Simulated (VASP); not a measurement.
**Cu$_{3}$Au (L1_2): computed properties**

These are r2SCAN meta-GGA, VASP's PBE PAW potentials (set 64) (plane waves; VASP) values and carry that method's errors.

```json
{
 "space_group": "Pm-3m (221)",
 "cell": "a = b = c = 3.7380 Å, α = β = γ = 90.00°",
 "volume_per_atom": "13.06 Å³/atom",
 "band gap (over mesh and band path)": "none (metal, semimetal or under 0.01 eV)",
 "band_gap_with_spin_orbit_coupling": "none (metallic)",
 "density": "12.32 g/cm³"
}
```

```cif
data_AuCu3
_chemical_formula_sum 'Cu3 Au1'
_space_group_name_H-M_alt 'Pm-3m'
_space_group_IT_number 221
_space_group_name_Hall '-P 4 2 3'
_cell_length_a 3.73797
_cell_length_b 3.73797
_cell_length_c 3.73797
_cell_angle_alpha 90.000
_cell_angle_beta 90.000
_cell_angle_gamma 90.000
loop_
_atom_site_label
_atom_site_type_symbol
_atom_site_symmetry_multiplicity
_atom_site_Wyckoff_symbol
_atom_site_fract_x
_atom_site_fract_y
_atom_site_fract_z
_atom_site_occupancy
Cu1 Cu 3 c 0.00000 0.50000 0.50000 1
Au1 Au 1 a 0.00000 0.00000 0.00000 1
```

Measured: a 3.750 Å (computed value off by -0.3 %), as given by Niraj K. Nepal et al., Physical Review B (2019), arXiv:1905.09348. The calculation is for a static lattice, while the measured a holds thermal and zero-point effects, which are part of the difference. Unless said otherwise, spin-orbit coupling is left out, though it shifts the bands of the heavy elements here.

The compound is Cu3Au in the L1_2 structure. It was relaxed first. Symmetry was kept, so distortions that lower it aren't found.
